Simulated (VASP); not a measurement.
Set up this calculation in VASP 6.6.1, as the native input.

- Task: single point
- Functional: r2SCAN
- Potentials or basis: VASP PAW PBE potentials, release 64 (Si)
- Cutoff: 520 eV
- k mesh: 18 × 18 × 18
- Occupations: gaussian, width 0.05 eV
- Spin: no spin polarisation
- Dipole correction: no
- Further INCAR settings: ALGO = Normal; EDIFF = 1e-06; NBANDS = 11

Si:

```
Si
1.0
    -2.40153    2.40153    1.32186
     2.40153   -2.40153    1.32186
     2.40153    2.40153   -1.32186
Si
2
Direct
  0.25000 0.75000 0.50000
  0.50000 0.50000 0.00000
```

These files were run (other wordings do the same):

POSCAR

```
Si
1.0
   -2.4015288116      2.4015288116      1.3218633370
    2.4015288116     -2.4015288116      1.3218633370
    2.4015288116      2.4015288116     -1.3218633370
Si
2
Direct
    0.2500000000      0.7500000000      0.5000000000
    0.5000000000      0.5000000000      0.0000000000
```

INCAR.step1

```
SYSTEM = Si
  ALGO = Normal
  EDIFF = 1E-4
  ENCUT = 520
  GGA = PE
  ISMEAR = 0
  LASPH = .True.
  LCHARG = .False.
  LREAL = .False.
  LWAVE = .True.
  NBANDS = 11
  NELM = 60
  PREC = Accurate
  SIGMA = 0.05
```

INCAR.step2

```
SYSTEM = Si
  ALGO = Normal
  EDIFF = 1E-6
  ENCUT = 520
  ISIF = 2
  ISMEAR = 0
  ISTART = 1
  LASPH = .True.
  LCHARG = .True.
  LELF = .True.
  LMIXTAU = .True.
  LREAL = .False.
  LVHAR = .True.
  LWAVE = .False.
  METAGGA = R2SCAN
  NBANDS = 11
  NELM = 60
  PREC = Accurate
  SIGMA = 0.05
```

KPOINTS

```
k-points
0
Gamma
  18 18 18
  0 0 0
```

Potentials or basis: VASP PAW PBE potentials, release 64 (Si).

Run with:

```sh
$ cat potpaw_PBE.64/Si/POTCAR > POTCAR
$ cp INCAR.step1 INCAR
$ mpirun -np 1 vasp_std > vasp.out
$ cp INCAR.step2 INCAR
$ mpirun -np 1 vasp_std > vasp.out
```

It gave:

The pressure is -0.1 GPa and the band gap on the k mesh is zero (bands 4 and 5 overlap by 6.83 eV).

Caveat: the PAW data sets were made with another functional, which shifts forces and pressure a little.

Run time: 4.3 min on 1 thread of Intel(R) Xeon(R) Platinum 8488C (Sapphire Rapids), on a shared host, peak memory 0.25 GiB.
